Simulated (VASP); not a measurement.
# Si16BC14 (a cell with a defect) in VASP: notebook

Aim: see how the results for Si16BC14 (a cell with a defect) move with the level of theory and the settings. Levels: PBE, LDA. Tasks: single point.

Program: VASP 6.6.1. These are calculated values, not measurements. Logs are shortened: lines on timing, memory, paths and dates and some standing lists are left out, and cuts for length are marked.

### Step 1. The cell of the first run

The cell holds a defect, 31 atoms: a = 6.188 Å, b = 6.188 Å, c = 10.129 Å, α = 90.00°, β = 90.00°, γ = 120.00°.

### Step 2. Single point, PBE

The input, INCAR:

```
SYSTEM = Si16BC14
PREC = Accurate ; ENCUT = 520
EDIFF = 1E-6 ; ISMEAR = -1
SIGMA = 0.01 ; LREAL = Auto
LASPH = .True. ; NELM = 120
ALGO = Normal ; ISIF = 2
LWAVE = .False. ; LCHARG = .False.
GGA = PE ; NBANDS = 82
NELECT = 124.0 ; GGA_COMPAT = .False.
```

The input, KPOINTS:

```
Automatic mesh
0
Gamma
  1 1 1
  0 0 0
```

The input, POSCAR:

```
Si16BC14
1.0
    6.1879230256      0.0000000581      0.0000000000
   -3.0939615631      5.3588985078      0.0000000000
    0.0000000000      0.0000000000     10.1287833594
Si C B
16 14 1
Direct
    0.3597185929      0.2110287440      0.9242669946
    0.1623036093      0.3247932852      0.4376799835
   -0.0014562549     -0.0229346131      0.6816473086
    0.0052740644      0.0077117008      0.1849268368
    0.3377928946      0.6778324932      0.9391663219
    0.1614456045      0.8260325347      0.4356180790
   -0.0032801993      0.4890457194      0.6869173529
    0.0007296140      0.5010389357      0.1884743743
    0.8422822293      0.1754495275      0.9338990321
    0.6623583898      0.3257775151      0.4400384343
    0.4881059552     -0.0274297594      0.6840174364
    0.5000921007      0.0066880927      0.1841529088
    0.8463664494      0.6805070100      0.9408389914
    0.6604905321      0.8206168793      0.4397136904
    0.4952913714      0.4809256539      0.7068384636
    0.5011981746      0.5062719129      0.1893900808
    0.1678712450      0.3371696544      0.2518750445
   -0.0054982384     -0.0092804015      0.4954053590
    0.0177573660      0.0205992433     -0.0024000916
    0.3260111613      0.6497263031      0.7531526085
    0.1663180234      0.8367868724      0.2481606696
   -0.0012164052      0.4916285923      0.4985330156
    0.0058966536      0.5065801675      0.0045169063
    0.8353127293      0.1578763182      0.7474101136
    0.6653804025      0.3372123680      0.2516890162
    0.4954922285     -0.0117319804      0.4985622670
    0.5061242002      0.0187097601     -0.0057482119
    0.6647596436      0.8380911671      0.2498128674
    0.4877795784      0.4782350108      0.5081576858
    0.5126572588      0.5248140358      0.0082594096
    0.8337670586      0.6557087746      0.7533240388
```

Potentials or basis: VASP PAW PBE potentials, release 64 (Si, C, B).

Command:

```bash
cat potpaw_PBE.64/Si/POTCAR potpaw_PBE.64/C/POTCAR potpaw_PBE.64/B/POTCAR > POTCAR
mpirun -np 1 vasp_gam > vasp.out
```

OUTCAR:

```text
SYSTEM = Si16BC14
   PREC = Accurate
   ENCUT = 520
   EDIFF = 1E-6
   ISMEAR = -1
   LREAL = Auto
   LASPH = .True.
   NELM = 120
   ISIF = 2
   GGA = PE
   NELECT = 124.0

 ion  position               nearest neighbor table
   1  0.360  0.211  0.924-  30 1.88  27 1.95  19 1.98  15 2.63   5 2.96  13 2.96   9 3.10   9 3.10
                            16 3.12   3 3.15  11 3.15
   2  0.162  0.325  0.438-  22 1.87  17 1.88  18 1.88  29 1.89   4 3.07  14 3.08   7 3.08   6 3.08
                            10 3.09   3 3.10  10 3.10  16 3.10   6 3.10   8 3.11  14 3.11
   3  0.999  0.977  0.682-  31 1.87  18 1.89  24 1.96   6 3.01   7 3.01  11 3.04  14 3.05  13 3.07
                             2 3.10  15 3.10  15 3.11  11 3.14   1 3.15
   4  0.005  0.008  0.185-  21 1.89  17 1.89  19 1.90  28 1.94  13 3.03  12 3.07   8 3.07   2 3.07
                            16 3.08   9 3.10  16 3.11   6 3.12   8 3.12  12 3.12
   5  0.338  0.678  0.939-  20 1.89  30 1.89  23 1.90  27 1.91   1 2.96  15 3.03  11 3.03  12 3.04
                            13 3.05   9 3.09   9 3.10   8 3.11  16 3.11  13 3.14   7 3.14
   6  0.161  0.826  0.436-  18 1.88  21 1.90  26 1.90  22 1.90   3 3.01   8 3.05  11 3.07  14 3.08
                             2 3.08  10 3.09  10 3.10   2 3.10  14 3.11   4 3.12   7 3.12  12 3.13
   7  0.997  0.489  0.687-  24 1.88  20 1.89  31 1.89  22 1.91   9 3.01   3 3.01  11 3.02  10 3.08
                             2 3.08  15 3.08  15 3.12   6 3.12   5 3.14
   8  0.001  0.501  0.188-  23 1.86  17 1.89  21 1.90  25 1.91   6 3.05   4 3.07  12 3.08  16 3.08
                            13 3.08   5 3.11   2 3.11  16 3.11  12 3.11   9 3.11   4 3.12  10 3.13
   9  0.842  0.175  0.934-  19 1.89  24 1.89  27 1.90  23 1.91   7 3.01  13 3.08   5 3.09   1 3.10
                             4 3.10   5 3.10   1 3.10  13 3.11   8 3.11  12 3.13
  10  0.662  0.326  0.440-  29 1.88  22 1.90  26 1.90  25 1.91  14 3.07   7 3.08   2 3.09   6 3.09
                             6 3.10   2 3.10  12 3.11  11 3.11  14 3.12   8 3.13  16 3.13
  11  0.488  0.973  0.684-  20 1.87  26 1.88  24 1.97   7 3.02  14 3.02   5 3.03   3 3.04   6 3.07
                            15 3.07  10 3.11  15 3.13   3 3.14   1 3.15
  12  0.500  0.007  0.184-  25 1.90  21 1.90  28 1.91  27 1.92   5 3.04   4 3.07   8 3.08  16 3.09
                            16 3.10  10 3.11   8 3.11   4 3.12   6 3.13   9 3.13
  13  0.846  0.681  0.941-  23 1.90  31 1.90  19 1.91  30 1.92   1 2.96  15 3.03   4 3.03   5 3.05
                             3 3.07   9 3.08   8 3.08   9 3.11  16 3.12   5 3.14
  14  0.660  0.821  0.440-  18 1.88  26 1.88  28 1.93  29 1.96  11 3.02  16 3.04   3 3.05  10 3.07
                             2 3.08   6 3.08   6 3.11   2 3.11  10 3.12
  15  0.495  0.481  0.707-  20 1.87  31 1.87  29 2.01   1 2.63   5 3.03  13 3.03  11 3.07   7 3.08
                             3 3.10   3 3.11   7 3.12  11 3.13
  16  0.501  0.506  0.189-  30 1.84  28 1.88  25 1.89  17 1.90  14 3.04   4 3.08   8 3.08  12 3.09
                            12 3.10   2 3.10   5 3.11   8 3.11   4 3.11   1 3.12  13 3.12  10 3.13
  17  0.168  0.337  0.252-   2 1.88   8 1.89   4 1.89  16 1.90
  18  0.995  0.991  0.495-  14 1.88   6 1.88   2 1.88   3 1.89
  19  0.018  0.021  0.998-   9 1.89   4 1.90  13 1.91   1 1.98
  20  0.326  0.650  0.753-  11 1.87  15 1.87   7 1.89   5 1.89
  21  0.166  0.837  0.248-   4 1.89   8 1.90   6 1.90  12 1.90
  22  0.999  0.492  0.499-   2 1.87  10 1.90   6 1.90   7 1.91
  23  0.006  0.507  0.005-   8 1.86   5 1.90  13 1.90   9 1.91
[... 202 lines left out ...]
  Thomas-Fermi vector in A             =   2.310816
   LORBIT       =      0    0 simple, 1 ext, 2 COOP (PROOUT), +10 PAW based schemes
   GGA     = PE    functional components
   LHFCALC =     F    Hartree Fock is set to
   AEXX    =    0.0000 exact exchange contribution
   IVDW    =     0    specifies the selected vdW correction
   LEPSILON=     F    determine dielectric tensor
   LRPA    =     F    only Hartree local field effects (RPA)
 non-spin polarized calculation
  energy-cutoff  :      520.00
  volume of cell :      335.88
 maximum number of plane-waves:      4519
 NGX is ok and might be reduce to    48
   NGX = 23   NGY = 23   NGZ = 37

 number of electron     124.0000000 magnetization

 Free energy of the ion-electron system (eV)
  ---------------------------------------------------
  ext. energy  EPLUGINS =         0.00000000
  ---------------------------------------------------
  free energy    TOTEN  =      -197.41450615 eV

  energy without entropy =     -197.41450614  energy(sigma->0) =     -197.41450615

 E-fermi :   9.6514     XC(G=0): -11.1803

 val. band max:        9.4622903076   @ k =   0.0000   0.0000   0.0000
 cond. band min:       9.8405268582   @ k =   0.0000   0.0000   0.0000
 fundamental gap:      0.3782365506
 Fermi energy:         9.6514366893

 k-point     1 :       0.0000    0.0000    0.0000
  band No.  band energies     occupation
      1      -7.2683      2.00000
      2      -6.1814      2.00000
      3      -5.9432      2.00000
      4      -4.1057      2.00000
      5      -3.9103      2.00000
      6      -3.8845      2.00000
[... 66 lines left out ...]
     73      12.4017      0.00000
     74      12.5725      0.00000
 [bands above 74 left out]

------------------------ aborting loop because EDIFF is reached ----------------------------------------

  FORCE on cell =-STRESS in cart. coord.  units (eV):
  Direction    XX          YY          ZZ          XY          YZ          ZX
  --------------------------------------------------------------------------------------
  -------------------------------------------------------------------------------------
  Total       22.9570909     24.7631260     13.8463148     -3.0783649      7.3458698     -0.0852579
  in kB      109.5089755    118.1240504     66.0491243    -14.6842905     35.0409675     -0.4066939
  external PRESSURE =      97.8940501 kB  Pullay stress =       0.0000000 kB

 VOLUME and BASIS-vectors are now :
 -----------------------------------------------------------------------------
  energy-cutoff  :      520.00
  volume of cell :      335.88
      direct lattice vectors                 reciprocal lattice vectors
     6.187923026  0.000000058  0.000000000     0.161605112  0.093302757  0.000000000
    -3.093961563  5.358898508  0.000000000    -0.000000002  0.186605511  0.000000000
     0.000000000  0.000000000 10.128783359     0.000000000  0.000000000  0.098728541

 POSITION                                       TOTAL-FORCE (eV/Angst)
 -----------------------------------------------------------------------------------
      1.57300      1.13088      9.36170        -0.528310     -1.153038      3.127392
     -0.00058      1.74053      4.43317         0.351435      0.122998      0.233160
      3.15591      5.23599      6.90426        -2.526872      1.216818     -1.326436
      0.00878      0.04133      1.87308        -0.078288      0.005047      0.070868
     -0.00695      3.63244      9.51261         0.091293      0.346942      1.121963
     -1.55670      4.42662      4.41228         0.271337     -0.004056     -0.188658
[... 23 lines left out ...]
      1.54853      2.81243      0.08366         0.080048      0.548192     -0.371358
      3.13055      3.51388      7.63026         1.207306     -1.021798      0.111370
 -----------------------------------------------------------------------------------
    total drift:                                0.035544     -0.028877     -0.006563

  FREE ENERGIE OF THE ION-ELECTRON SYSTEM (eV)
  ---------------------------------------------------
  free  energy   TOTEN  =      -197.4145061496 eV

  energy  without entropy=     -197.4145061448  energy(sigma->0) =     -197.41450615
```

OSZICAR:

```text
N       E                     dE             d eps       ncg     rms          rms(c)
DAV:   1     0.864812953839E+03    0.86481E+03   -0.64025E+04   164   0.144E+03
DAV:   2    -0.122446161326E+03   -0.98726E+03   -0.91056E+03   248   0.279E+02
DAV:   3    -0.228679650148E+03   -0.10623E+03   -0.10465E+03   192   0.903E+01
DAV:   4    -0.232256938101E+03   -0.35773E+01   -0.35628E+01   200   0.182E+01
DAV:   5    -0.232365459373E+03   -0.10852E+00   -0.10842E+00   200   0.308E+00    0.355E+01
DAV:   6    -0.198351940017E+03    0.34014E+02   -0.11101E+02   190   0.264E+01    0.156E+01
DAV:   7    -0.197518375429E+03    0.83356E+00   -0.11038E+01   200   0.863E+00    0.713E+00
DAV:   8    -0.197411588821E+03    0.10679E+00   -0.67536E-01   192   0.240E+00    0.263E+00
DAV:   9    -0.197411045416E+03    0.54341E-03   -0.98246E-02   192   0.108E+00    0.397E-01
DAV:  10    -0.197413172967E+03   -0.21276E-02   -0.89891E-03   200   0.317E-01    0.234E-01
DAV:  11    -0.197414318618E+03   -0.11457E-02   -0.19016E-03   184   0.150E-01    0.919E-02
DAV:  12    -0.197414463913E+03   -0.14530E-03   -0.25669E-04   208   0.624E-02    0.368E-02
DAV:  13    -0.197414501912E+03   -0.37999E-04   -0.10901E-04   184   0.372E-02    0.146E-02
DAV:  14    -0.197414504421E+03   -0.25093E-05   -0.10334E-05   208   0.116E-02    0.623E-03
DAV:  15    -0.197414505586E+03   -0.11648E-05   -0.19289E-06   120   0.503E-03    0.226E-03
DAV:  16    -0.197414506150E+03   -0.56340E-06   -0.53401E-07   112   0.242E-03
   1 F= -.19741451E+03 E0= -.19741451E+03  d E =-.487383E-08
```

Wall time 72 s (1 thread of Intel Xeon (Emerald Rapids), shared host); peak memory 0.4 GiB.

What came out:

| Property | Result |
| --- | --- |
| Free energy | -197.4145 eV |
| Largest force | 3.375 eV/Å |

Forces on the atoms (eV/Å):
```
Si  -0.528 -1.153  3.127
Si   0.351  0.123  0.233
Si  -2.527  1.217 -1.326
Si  -0.078  0.005  0.071
Si   0.091  0.347  1.122
Si   0.271 -0.004 -0.189
Si   0.484 -0.718  0.011
Si  -0.074  0.208  0.512
Si  -0.012 -0.274  0.736
Si  -0.171 -0.064  0.247
Si   2.281  0.524 -1.100
Si  -0.212 -0.002  0.303
Si  -0.226  0.517  1.624
Si  -0.187 -0.137  0.364
Si  -0.861  0.457 -2.461
Si  -0.114 -0.034  0.263
C    0.234 -0.131 -0.343
C    0.051 -0.318 -0.083
C   -0.166 -0.220 -0.169
C   -0.690 -0.429 -0.035
C    0.141 -0.003 -0.404
C   -0.129  0.268 -0.305
C    0.159 -0.093 -0.322
C   -0.049 -0.074 -0.008
C    0.148 -0.055 -0.374
C   -0.073 -0.422 -0.133
C    0.323 -0.246 -0.535
C    0.359  0.355 -0.102
C   -0.084  0.831 -0.465
C    0.080  0.548 -0.371
B    1.207 -1.022  0.111
```

Caveat: the k points lie up to 1.17 Å⁻¹ apart, too coarse for converged energies, forces and pressures; the cell carries a net charge on a neutralising background, which shifts energy and pressure; the cell is charged against a uniform background, so pressure and absolute levels hang on convention.

### Step 3. Single point, LDA

The input, INCAR:

```
PREC = Accurate
ENCUT = 520
EDIFF = 1E-6
ISMEAR = -1
SIGMA = 0.01
LREAL = Auto
LASPH = T
NELM = 120
ALGO = Normal
ISIF = 2
LWAVE = F
LCHARG = T
LELF = T
LVHAR = T
NELECT = 124.0
NBANDS = 82
GGA_COMPAT = F
```

The input, KPOINTS:

```
Automatic mesh
0
Gamma
  1 1 1
  0.25 0.25 0.25
```

POSCAR is that of step 2.

Potentials or basis: VASP PAW LDA potentials, release 64 (Si, C, B).

Command:

```bash
cat potpaw_LDA.64/Si/POTCAR potpaw_LDA.64/C/POTCAR potpaw_LDA.64/B/POTCAR > POTCAR
mpirun -np 1 vasp_std > vasp.out
```

Run time: 5.3 min. Hardware: 1 thread of Intel Xeon (Emerald Rapids), shared host; peak memory 0.39 GiB.

Results (log left out):

| Property | Result |
| --- | --- |
| Free energy | -243.8555 eV |
| Largest force | 1.244 eV/Å |

Forces on the atoms (eV/Å):
```
Si  -0.384 -0.592  0.207
Si   0.076  0.031  0.045
Si  -0.816  0.935  0.099
Si  -0.159 -0.015 -0.066
Si  -0.163  0.114 -0.191
Si   0.286 -0.063 -0.098
Si   0.372 -0.411 -0.019
Si  -0.107  0.095 -0.020
Si  -0.054 -0.017 -0.163
Si   0.098 -0.127  0.022
Si   0.404  0.493  0.460
Si  -0.107  0.065 -0.028
Si  -0.009  0.208  0.359
Si  -0.173 -0.128 -0.019
Si  -0.886 -0.281 -0.638
Si  -0.033 -0.015  0.104
C    0.121 -0.072 -0.039
C    0.140  0.114  0.167
C    0.103 -0.053  0.166
C    0.067  0.161 -0.039
C    0.147 -0.089  0.031
C   -0.139  0.044  0.038
C    0.083 -0.034  0.045
C    0.097 -0.275 -0.302
C    0.151 -0.078  0.009
C    0.021 -0.056 -0.203
C    0.071 -0.087  0.101
C    0.376  0.038  0.003
C   -0.044  0.242 -0.047
C    0.134 -0.061 -0.236
B    0.329 -0.084  0.252
```

Levels at points of the mesh, in eV from the Fermi level:
```csv
k point,band 60,band 61,band 62,band 63,band 64,band 65
"(0.25, 0.25, 0.25)",-1.99,-1.86,-0.69,0.65,0.98,2.03
```

Caveat: the k points lie up to 0.59 Å⁻¹ apart; the cell carries a net charge on a neutralising background, which shifts energy and pressure; the cell is charged against a uniform background, so pressure and absolute levels hang on convention.

### Step 4. Single point, PBE, collinear spin

The input, INCAR:

```
PREC = Accurate ; ENCUT = 520
EDIFF = 1E-6 ; ISMEAR = -1
SIGMA = 0.01 ; LREAL = Auto
LASPH = True ; NELM = 200
ALGO = Normal ; ISIF = 2
LWAVE = False ; LCHARG = False
ISPIN = 2 ; MAGMOM = 0 0.01 0.02 0 0 0.01 0.01 0 0 0.01 0.02 0 0 0.01 0.02 0.01 0 0 0 0 0.01 -0.01 0 0.04 0 0.02 0.01 0 0.04 0.02 0.01
LORBIT = 11 ; NUPDOWN = 1.0
GGA = PE ; NELECT = 125.0
NBANDS = 86 ; GGA_COMPAT = False
```

The input, KPOINTS:

```
Automatic mesh
0
Gamma
  1 1 1
```

The input, POSCAR:

```
Si16BC14
1.0
    6.1879230256      0.0000000581      0.0000000000
   -3.0939615631      5.3588985078      0.0000000000
    0.0000000000      0.0000000000     10.1287833594
Si C B
16 14 1
Direct
    0.3728216271      0.2098535534      0.9168664342
    0.1612237502      0.3265152378      0.4376083863
    0.0131697282     -0.0040090429      0.6841907600
    0.0087461612      0.0088099662      0.1830826017
    0.3403939871      0.6760497046      0.9389493945
    0.1612268903      0.8293619263      0.4377384115
   -0.0075246037      0.4913174653      0.6894100507
    0.0019678865      0.5022790805      0.1879367629
    0.8449367662      0.1744274520      0.9321031459
    0.6611147124      0.3272114268      0.4414947874
    0.4759276806     -0.0140880795      0.6934118736
    0.5028272628      0.0063490404      0.1850131972
    0.8478435908      0.6805281483      0.9374939997
    0.6599066631      0.8245032685      0.4429738834
    0.4784665382      0.4702802971      0.7089220926
    0.5038970426      0.5074542819      0.1887716011
    0.1693957772      0.3383445681      0.2509585652
   -0.0063954947     -0.0062940782      0.4949599933
    0.0251444466      0.0216419452     -0.0051841660
    0.3239551732      0.6537722180      0.7535115059
    0.1682409038      0.8376175571      0.2489485214
   -0.0018429895      0.4937525229      0.4990000592
    0.0073809507      0.5062134574      0.0044703402
    0.8286806962      0.1575595214      0.7469226051
    0.6669418473      0.3378663081      0.2524228782
    0.4936069183     -0.0083899350      0.5015297841
    0.5113261648      0.0158556909     -0.0020996095
    0.6682157426      0.8394328175      0.2511844375
    0.4862576468      0.4803618615      0.5070347621
    0.5153482613      0.5216540650      0.0079026677
    0.8278688892      0.6614884192      0.7495381444
```

Potentials or basis: VASP PAW PBE potentials, release 64 (Si, C, B).

Command:

```bash
cat potpaw_PBE.64/Si/POTCAR potpaw_PBE.64/C/POTCAR potpaw_PBE.64/B/POTCAR > POTCAR
mpirun -np 1 vasp_gam > vasp.out
```

Wall time 2.4 min (1 thread of Intel Xeon 8481C, shared host); peak memory 0.54 GiB.

It converged, with:

- Free energy: -186.5874 eV
- Largest force: 4.258 eV/Å
- Net moment: 1.00 μB per cell
- Site moments: Si +0.00, +0.01, +0.02, -0.00, +0.03 (each value once); C -0.00, +0.00, +0.01, -0.01, +0.03, +0.04, +0.02 (each value once); B +0.01 μB
- Valence electrons inside the program's atomic spheres: Si 1.68, 1.66, 1.64, 1.71, 1.67, 1.60, 1.65, 1.70, 1.63, 1.62, 1.69 (each value once); C 2.59, 2.52, 2.57, 2.58, 2.56, 2.54 (each value once); B 2.24

Forces on the atoms (eV/Å):
```
Si  -1.097 -0.425  4.092
Si  -0.331  0.029  0.168
Si  -1.274 -0.317 -2.368
Si  -0.264  0.134  0.415
Si   0.325  0.094  1.300
Si   0.355 -0.314  0.910
Si   0.348  0.212 -1.071
Si  -0.020  0.017  0.785
Si   0.079 -0.224  1.253
Si   0.608 -0.254  0.244
Si   1.485 -0.579 -3.043
Si  -0.076  0.118  0.747
Si  -0.377  0.365  1.620
Si  -0.159  0.312 -0.073
Si   0.124  0.920 -2.329
Si  -0.132 -0.034  0.604
C    0.275 -0.097 -0.479
C    0.025 -0.018  0.278
C   -0.286 -0.307 -0.334
C   -1.004 -0.614  0.528
C    0.148  0.103 -0.574
C   -0.088  0.154 -0.285
C    0.194  0.009 -0.612
C   -0.307  0.580  0.516
C    0.019 -0.009 -0.515
C    0.130 -0.157  0.003
C    0.452 -0.397 -1.002
C    0.382  0.304 -0.354
C   -0.265  0.768 -0.421
C   -0.004  0.689 -0.294
B    0.733 -1.064  0.295
```

Caveat: the k points lie up to 1.17 Å⁻¹ apart, too coarse for converged energies, forces and pressures; the cell carries a net charge on a neutralising background, which shifts energy and pressure; the cell is charged against a uniform background, so pressure and absolute levels hang on convention; the total moment is fixed, so each spin has its own Fermi level and the state may be an excited one.

(Part 1 of 2 ends here.)
